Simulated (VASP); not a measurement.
# LiPb (R-3m) in VASP: further runs

Runs on LiPb. Level: PBEsol. Tasks: single point.

Everything below comes from runs of VASP 6.6.1. Logs are shortened: lines on timing, memory, paths and dates and some standing lists are left out, and cuts for length are marked.

## 1. The cell of the first run

The structure is trigonal, space group R-3m (No. 166). The conventional cell has a = 4.885 Å, b = 4.885 Å, c = 6.062 Å, α = 90.00°, β = 90.00°, γ = 120.00°. Li (site symmetry -3m) has 8 Pb at 3.00 to 3.03 Å and 6 Li at 3.47 Å within 3.9 Å. Within 3.9 Å of Pb (site symmetry -3m) lie 8 Li at 3.00 to 3.03 Å and 6 Pb at 3.47 Å.

## 2. Single point, PBEsol

Input file INCAR:

```
PREC = Accurate
ENCUT = 520
EDIFF = 1E-7
ISMEAR = -1
SIGMA = 0.3
LREAL = False
LASPH = True
NELM = 60
ALGO = Normal
ISIF = 2
LWAVE = False
LCHARG = False
GGA = PS
NBANDS = 16
```

Input file KPOINTS:

```
Automatic mesh
0
Gamma
  8 8 8
```

Input file POSCAR:

```
LiPb
1.0
    2.4425979621      1.4102317538      2.0205628789
   -2.4425979621      1.4102317538      2.0205628789
    0.0000000000     -2.8204733035      2.0205628789
Li Pb
1 1
Direct
    0.5000000000      0.5000000000      0.5000000000
    0.0000000000      0.0000000000      0.0000000000
```

Potentials or basis: VASP PAW PBE potentials, release 64 (Li_sv, Pb_d).

Command:

```console
$ cat potpaw_PBE.64/Li_sv/POTCAR potpaw_PBE.64/Pb_d/POTCAR > POTCAR
$ mpirun -np 1 vasp_std > vasp.out
```

OUTCAR:

```text
PREC = Accurate
   ENCUT = 520
   EDIFF = 1E-7
   ISMEAR = -1
   LREAL = False
   LASPH = True
   NELM = 60
   ISIF = 2
   GGA = PS

 ion  position               nearest neighbor table
   1  0.500  0.500  0.500-   2 3.00   2 3.00   2 3.00   2 3.00   2 3.00   2 3.00   2 3.03   2 3.03

   2  0.000  0.000  0.000-   1 3.00   1 3.00   1 3.00   1 3.00   1 3.00   1 3.00   1 3.03   1 3.03

  LATTYP: Found a trigonal (rhomboedric) cell.
 ALAT       =     3.4695407119
 COS(alpha) =     0.0087344784

  Lattice vectors:

 A1 = (   2.4425979621,   1.4102317538,   2.0205628789)
 A2 = (  -2.4425979621,   1.4102317538,   2.0205628789)
 A3 = (   0.0000000000,  -2.8204733035,   2.0205628789)

Analysis of symmetry for initial positions (statically):
=====================================================================
 Subroutine PRICEL returns:
 Original cell was already a primitive cell.

 Routine SETGRP: Setting up the symmetry group for a
 trigonal (rhombohedral) supercell.

 Subroutine GETGRP returns: Found 12 space group operations
 (whereof 12 operations were pure point group operations)
 out of a pool of 12 trial point group operations.

The static configuration has the point symmetry D_3d.

Analysis of symmetry for dynamics (positions and initial velocities):
=====================================================================
 Subroutine PRICEL returns:
 Original cell was already a primitive cell.

 Routine SETGRP: Setting up the symmetry group for a
 trigonal (rhombohedral) supercell.

 Subroutine GETGRP returns: Found 12 space group operations
 (whereof 12 operations were pure point group operations)
 out of a pool of 12 trial point group operations.

The dynamic configuration has the point symmetry D_3d.

 Subroutine INISYM returns: Found 12 space group operations
 (whereof 12 operations are pure point group operations),
 and found     1 'primitive' translations

----------------------------------------------------------------------------------------

                                     Primitive cell

  volume of cell :      41.7606

  direct lattice vectors                    reciprocal lattice vectors
     2.442597962  1.410231754  2.020562879     0.204700081  0.118183611  0.164970723
    -2.442597962  1.410231754  2.020562879    -0.204700081  0.118183611  0.164970723
     0.000000000 -2.820473304  2.020562879     0.000000000 -0.236367222  0.164970150

  length of vectors
     3.469540712  3.469540712  3.469545216     0.288244390  0.288244390  0.288244018

  position of ions in fractional coordinates (direct lattice)
     0.500000000  0.500000000  0.500000000
     0.000000000  0.000000000  0.000000000

  ion indices of the primitive-cell ions
   primitive index   ion index
                 1           1
                 2           2

----------------------------------------------------------------------------------------

 KPOINTS: Automatic mesh

Automatic generation of k-mesh.
 Grid dimensions read from file:
 generate k-points for:    8    8    8

 Generating k-lattice:

  Cartesian coordinates                     Fractional coordinates (reciprocal lattice)
     0.025587510  0.014772951  0.020621340     0.125000000  0.000000000  0.000000000
    -0.025587510  0.014772951  0.020621340     0.000000000  0.125000000  0.000000000
     0.000000000 -0.029545903  0.020621269     0.000000000  0.000000000  0.125000000

  Length of vectors
     0.036030549  0.036030549  0.036030502

  Shift w.r.t. Gamma in fractional coordinates (k-lattice)
     0.000000000  0.000000000  0.000000000

 Subroutine IBZKPT returns following result:
 ===========================================

 Found     65 irreducible k-points:

 Following reciprocal coordinates:
            Coordinates               Weight
  0.000000  0.000000  0.000000      1.000000
  0.125000 -0.000000  0.000000      6.000000
  0.250000 -0.000000  0.000000      6.000000
  0.375000 -0.000000  0.000000      6.000000
  0.500000 -0.000000  0.000000      3.000000
  0.125000  0.125000 -0.000000      6.000000
[... 16 lines left out ...]
  0.250000  0.125000  0.125000      6.000000
  0.375000  0.125000  0.125000      6.000000
 [... further k-points ...]
   k-points           NKPTS =     65   k-points in BZ     NKDIM =     65   number of bands    NBANDS=     16
   number of dos      NEDOS =    301   number of ions     NIONS =      2
   total plane-waves  NPLWV =  21952
   dimension x,y,z NGX =    28 NGY =   28 NGZ =   28
   dimension x,y,z NGXF=    56 NGYF=   56 NGZF=   56
   ions per type =               1   1
   NGX,Y,Z   is equivalent  to a cutoff of  13.42, 13.42, 13.42 a.u.
   NGXF,Y,Z  is equivalent  to a cutoff of  26.83, 26.83, 26.83 a.u.
 SYSTEM =  unknown system
   PREC   = accura    normal or accurate (medium, high low for compatibility)
   ISTART =      0    job   : 0-new  1-cont  2-samecut
   ICHARG =      2    charge: 1-file 2-atom 10-const
   ISPIN  =      1    spin polarized calculation?
   LNONCOLLINEAR =      F non collinear calculations
   LSORBIT =      F    spin-orbit coupling
   LASPH  =      T    aspherical Exc in radial PAW
   ENCUT  =  520.0 eV  38.22 Ry    6.18 a.u.   6.45  6.45  6.45*2*pi/ulx,y,z
   NELM   =     60;   NELMIN=  2; NELMDL= -5     # of ELM steps
   EDIFF  = 0.1E-06   stopping-criterion for ELM
   LREAL  =      F    real-space projection
   EDIFFG = 0.1E-05   stopping-criterion for IOM
   NSW    =      0    number of steps for IOM
   IBRION =     -1    ionic relax: 0-MD 1-quasi-New 2-CG
   NFREE  =      0    steps in history (QN), initial steepest desc. (CG)
   ISIF   =      2    stress and relaxation
   ISYM   =      2    0-nonsym 1-usesym 2-fastsym
   POTIM  = 0.5000    time-step for ionic-motion
   TEBEG  =    0.0;   TEEND  =   0.0 temperature during run
   PSTRESS=    0.0 pullay stress
   NELECT =      17.0000    total number of electrons
   NUPDOWN=      -1.0000    fix difference up-down
   EMIN   =  10.00;   EMAX   =-10.00  energy-range for DOS
   EFERMI =   0.00;   METHOD = LEGACY
   ISMEAR =    -1;   SIGMA  =   0.30  broadening in eV -4-tet -1-fermi 0-gaus
   EFERMI_NEDOS =   21; number of points for ismear=-14 and -15
   IALGO  =     38    algorithm
   IMIX   =      4    mixing-type and parameters
     AMIX     =   0.40;   BMIX     =  1.00
     AMIX_MAG =   1.60;   BMIX_MAG =  1.00
  volume/ion in A,a.u.               =      20.88       140.91
  Fermi-wavevector in a.u.,A,eV,Ry     =   1.213302  2.292808 20.029147  1.472101
  Thomas-Fermi vector in A             =   2.348758
   LORBIT       =      0    0 simple, 1 ext, 2 COOP (PROOUT), +10 PAW based schemes
   GGA     = PS    functional components
   LHFCALC =     F    Hartree Fock is set to
   AEXX    =    0.0000 exact exchange contribution
   IVDW    =     0    specifies the selected vdW correction
   LEPSILON=     F    determine dielectric tensor
   LRPA    =     F    only Hartree local field effects (RPA)
 non-spin polarized calculation
  energy-cutoff  :      520.00
  volume of cell :       41.76
 maximum number of plane-waves:      1153
 NGX is ok and might be reduce to    28
   NGX = 13   NGY = 13   NGZ = 13

 number of electron      17.0000004 magnetization

 Free energy of the ion-electron system (eV)
  ---------------------------------------------------
  ext. energy  EPLUGINS =         0.00000000
  ---------------------------------------------------
  free energy    TOTEN  =        -6.63980909 eV

  energy without entropy =       -6.42983755  energy(sigma->0) =       -6.53482332

 E-fermi :   5.9636     XC(G=0):  -9.8212

 val. band max:        5.9325891880   @ k =   0.2500   0.2500   0.2500
 cond. band min:       6.0132294163   @ k =   0.5000   0.2500   0.0000
 fundamental gap:      0.0806402283
 Fermi energy:         5.9635728539

 k-point     1 :       0.0000    0.0000    0.0000
  band No.  band energies     occupation
      1     -40.0021      2.00000
      2     -10.9237      2.00000
      3     -10.9236      2.00000
      4     -10.6264      2.00000
      5     -10.6264      2.00000
      6     -10.6239      2.00000
[... 8 lines left out ...]
     15      19.3797      0.00000
     16      19.3798      0.00000

 k-point     2 :       0.1250   -0.0000    0.0000
  band No.  band energies     occupation
      1     -40.0018      2.00000
      2     -10.9210      2.00000
      3     -10.8856      2.00000
      4     -10.6404      2.00000
      5     -10.6387      2.00000
      6     -10.6243      2.00000
[... 8 lines left out ...]
     15      18.3575      0.00000
     16      18.7254      0.00000

 k-point     3 :       0.2500   -0.0000    0.0000
  band No.  band energies     occupation
      1     -40.0011      2.00000
      2     -10.9145      2.00000
      3     -10.7948      2.00000
      4     -10.6738      2.00000
      5     -10.6718      2.00000
      6     -10.6214      2.00000
[... 8 lines left out ...]
     15      16.7472      0.00000
     16      18.1206      0.00000

 k-point     4 :       0.3750   -0.0000    0.0000
  band No.  band energies     occupation
      1     -40.0005      2.00000
      2     -10.9080      2.00000
      3     -10.7075      2.00000
      4     -10.7070      2.00000
      5     -10.7027      2.00000
      6     -10.6184      2.00000
[... 8 lines left out ...]
     15      16.2387      0.00000
     16      16.5206      0.00000

 k-point     5 :       0.5000   -0.0000    0.0000
  band No.  band energies     occupation
      1     -40.0003      2.00000
      2     -10.9053      2.00000
      3     -10.7207      2.00000
      4     -10.7185      2.00000
      5     -10.6688      2.00000
      6     -10.6172      2.00000
[... 8 lines left out ...]
     15      15.6800      0.00000
     16      15.9096      0.00000

 k-point     6 :       0.1250    0.1250   -0.0000
  band No.  band energies     occupation
      1     -40.0015      2.00000
      2     -10.9011      2.00000
      3     -10.8642      2.00000
      4     -10.6543      2.00000
      5     -10.6381      2.00000
      6     -10.6380      2.00000
[... 8 lines left out ...]
     15      17.9259      0.00000
     16      18.4217      0.00000

 k-point     7 :       0.2500    0.1250    0.0000
  band No.  band energies     occupation
      1     -40.0009      2.00000
      2     -10.8884      2.00000
      3     -10.7782      2.00000
      4     -10.6893      2.00000
      5     -10.6711      2.00000
      6     -10.6348      2.00000
[... 8 lines left out ...]
     15      17.0340      0.00000
     16      18.0289      0.00000

 k-point     8 :       0.3750    0.1250   -0.0000
  band No.  band energies     occupation
      1     -40.0003      2.00000
      2     -10.8811      2.00000
      3     -10.7240      2.00000
      4     -10.7041      2.00000
      5     -10.6877      2.00000
      6     -10.6316      2.00000
[... 8 lines left out ...]
     15      16.4275      0.00000
     16      18.2485      0.00000

 k-point     9 :       0.5000    0.1250   -0.0000
  band No.  band energies     occupation
      1     -40.0000      2.00000
      2     -10.8782      2.00000
      3     -10.7379      2.00000
      4     -10.7175      2.00000
      5     -10.6509      2.00000
      6     -10.6303      2.00000
[... 8 lines left out ...]
     15      16.7620      0.00000
     16      17.0196      0.00000
[... 172 lines left out ...]
 k-point    19 :       0.5000    0.3750    0.0000
  band No.  band energies     occupation
      1     -39.9989      2.00000
      2     -10.8247      2.00000
      3     -10.7948      2.00000
      4     -10.7081      2.00000
      5     -10.6933      2.00000
      6     -10.5171      2.00000
[... 8 lines left out ...]
     15      18.3697      0.00000
     16      18.9093      0.00000

 k-point    20 :      -0.3750    0.3750    0.0000
  band No.  band energies     occupation
      1     -39.9991      2.00000
      2     -10.8086      2.00000
      3     -10.8020      2.00000
      4     -10.6961      2.00000
      5     -10.6942      2.00000
      6     -10.5527      2.00000
[... 8 lines left out ...]
     15      18.4244      0.00000
     16      18.8551      0.00000

 k-point    21 :       0.5000    0.5000   -0.0000
  band No.  band energies     occupation
      1     -39.9986      2.00000
      2     -10.8424      2.00000
      3     -10.7850      2.00000
      4     -10.7062      2.00000
      5     -10.7060      2.00000
      6     -10.4819      2.00000
[... 8 lines left out ...]
     15      17.6921      0.00000
     16      18.3340      0.00000

 k-point    22 :       0.1250    0.1250    0.1250
  band No.  band energies     occupation
      1     -40.0011      2.00000
      2     -10.8617      2.00000
      3     -10.8617      2.00000
      4     -10.6529      2.00000
      5     -10.6529      2.00000
      6     -10.6524      2.00000
[... 8 lines left out ...]
     15      16.6698      0.00000
     16      16.8437      0.00000

 k-point    23 :       0.2500    0.1250    0.1250
  band No.  band energies     occupation
      1     -40.0006      2.00000
      2     -10.8557      2.00000
      3     -10.7679      2.00000
      4     -10.6882      2.00000
      5     -10.6869      2.00000
      6     -10.6493      2.00000
[... 8 lines left out ...]
     15      16.7465      0.00000
     16      17.7349      0.00000

 k-point    24 :       0.3750    0.1250    0.1250
  band No.  band energies     occupation
      1     -40.0001      2.00000
      2     -10.8496      2.00000
      3     -10.7229      2.00000
      4     -10.7214      2.00000
      5     -10.6749      2.00000
      6     -10.6458      2.00000
[... 8 lines left out ...]
     15      16.6270      0.00000
     16      18.9015      0.00000

 [... further k-points ...]

------------------------ aborting loop because EDIFF is reached ----------------------------------------

  FORCE on cell =-STRESS in cart. coord.  units (eV):
  Direction    XX          YY          ZZ          XY          YZ          ZX
  --------------------------------------------------------------------------------------
  -------------------------------------------------------------------------------------
  Total        0.5071529      0.5071532      0.3927231      0.0000000     -0.0000006      0.0000000
  in kB       19.4572903     19.4573021     15.0671107      0.0000000     -0.0000243      0.0000000
  external PRESSURE =      17.9939010 kB  Pullay stress =       0.0000000 kB

 VOLUME and BASIS-vectors are now :
 -----------------------------------------------------------------------------
  energy-cutoff  :      520.00
  volume of cell :       41.76
      direct lattice vectors                 reciprocal lattice vectors
     2.442597962  1.410231754  2.020562879     0.204700081  0.118183611  0.164970723
    -2.442597962  1.410231754  2.020562879    -0.204700081  0.118183611  0.164970723
     0.000000000 -2.820473304  2.020562879     0.000000000 -0.236367222  0.164970150

 POSITION                                       TOTAL-FORCE (eV/Angst)
 -----------------------------------------------------------------------------------
      0.00000     -0.00000      3.03084         0.000000      0.000000      0.000000
      0.00000      0.00000      0.00000         0.000000     -0.000000     -0.000000
 -----------------------------------------------------------------------------------
    total drift:                               -0.000000     -0.000000      0.000000

  FREE ENERGIE OF THE ION-ELECTRON SYSTEM (eV)
  ---------------------------------------------------
  free  energy   TOTEN  =        -6.6398090871 eV

  energy  without entropy=       -6.4298375532  energy(sigma->0) =       -6.53482332
```

It took 41 s on 1 thread of Intel Xeon 8259CL, shared host; peak memory 0.18 GiB.

Results:

* Free energy: -6.6398 eV
* Band gap on the k mesh: zero (an odd number of electrons rules out a gap without spin polarisation)

Levels at points of the mesh, in eV from the Fermi level:
| k point | band 7 | band 8 | band 9 | band 10 | band 11 | band 12 |
| --- | --- | --- | --- | --- | --- | --- |
| (0.00, 0.00, 0.00) | -10.83 | 2.31 | 2.31 | 2.40 | 6.00 | 6.62 |
| (0.50, 0.00, 0.00) | -9.17 | -4.20 | 4.82 | 4.87 | 6.31 | 7.49 |
| (0.50, 0.50, 0.00) | -7.30 | -3.00 | -2.93 | 2.36 | 6.88 | 8.56 |
| (0.50, 0.50, 0.50) | -5.57 | -0.74 | -0.62 | -0.62 | 2.45 | 2.56 |

Caveat: the cutoff is under 1.25 times the usual one of these potentials, so pressure, stress and relaxed cells hold a basis-set (Pulay) error; so wide a smearing shifts energies and pressures; the PAW data sets were made with another functional, which shifts forces and pressure a little; spin-orbit coupling is left out, which moves the levels of the heavy elements.

## 3. Single point, PBEsol

This run uses another cell than the first one, of 21.55 Å³/atom.

Input file INCAR:

```
SYSTEM = LiPb
PREC     = Accurate       ! precision mode
ENCUT    = 520            ! plane-wave cutoff, eV
EDIFF    = 1E-6           ! SCF threshold, eV
ISMEAR   = -1             ! smearing method
SIGMA    = 0.3            ! smearing width, eV
LREAL    = .FALSE.        ! projectors in reciprocal space
LASPH    = .TRUE.         ! aspherical terms in the spheres
NELM     = 100            ! most SCF steps
ALGO     = Normal         ! electronic algorithm
ISIF     = 2              ! what is computed and relaxed
LWAVE    = .FALSE.        ! write WAVECAR
LCHARG   = .TRUE.         ! write CHGCAR
GGA      = PS             ! functional
LELF     = .TRUE.         ! ELF
LVHAR    = .TRUE.       
NBANDS   = 16             ! bands
```

Input file KPOINTS:

```
regular mesh
0
G
  8 8 8
  0 0 0
```

Input file POSCAR:

```
LiPb
1.0
    2.4683114092      1.4250773896      2.0418335249
   -2.4683114092      1.4250773896      2.0418335249
    0.0000000000     -2.8501646781      2.0418335249
Li Pb
1 1
Direct
    0.5000000000      0.5000000000      0.5000000000
    0.0000000000      0.0000000000      0.0000000000
```

Potentials or basis: VASP PAW PBE potentials, release 64 (Li_sv, Pb_d).

Command:

```console
$ cat potpaw_PBE.64/Li_sv/POTCAR potpaw_PBE.64/Pb_d/POTCAR > POTCAR
$ mpirun -np 1 vasp_std > vasp.out
```

It took 39 s on 1 thread of Intel Xeon 8259CL, shared host; peak memory 0.18 GiB.

Results (log left out):

| Property | Result |
| --- | --- |
| Free energy | -6.6505 eV |
| Band gap on the k mesh | zero (an odd number of electrons rules out a gap without spin polarisation) |

Levels at points of the mesh, in eV from the Fermi level:
| k point | band 7 | band 8 | band 9 | band 10 | band 11 | band 12 |
| --- | --- | --- | --- | --- | --- | --- |
| (0.00, 0.00, 0.00) | -10.65 | 2.28 | 2.28 | 2.38 | 5.71 | 6.53 |
| (0.50, 0.00, 0.00) | -9.07 | -4.07 | 4.69 | 4.74 | 6.12 | 7.40 |
| (0.50, 0.50, 0.00) | -7.30 | -2.88 | -2.81 | 2.33 | 6.64 | 8.48 |
| (0.50, 0.50, 0.50) | -5.67 | -0.69 | -0.58 | -0.58 | 2.46 | 2.56 |

Caveat: the cutoff is under 1.25 times the usual one of these potentials, so pressure, stress and relaxed cells hold a basis-set (Pulay) error; so wide a smearing shifts energies and pressures; the PAW data sets were made with another functional, which shifts forces and pressure a little; spin-orbit coupling is left out, which moves the levels of the heavy elements.

(Continued in part 2 of 2.)

The gap in the log of VASP goes by the Fermi energy; the results here count the filled bands.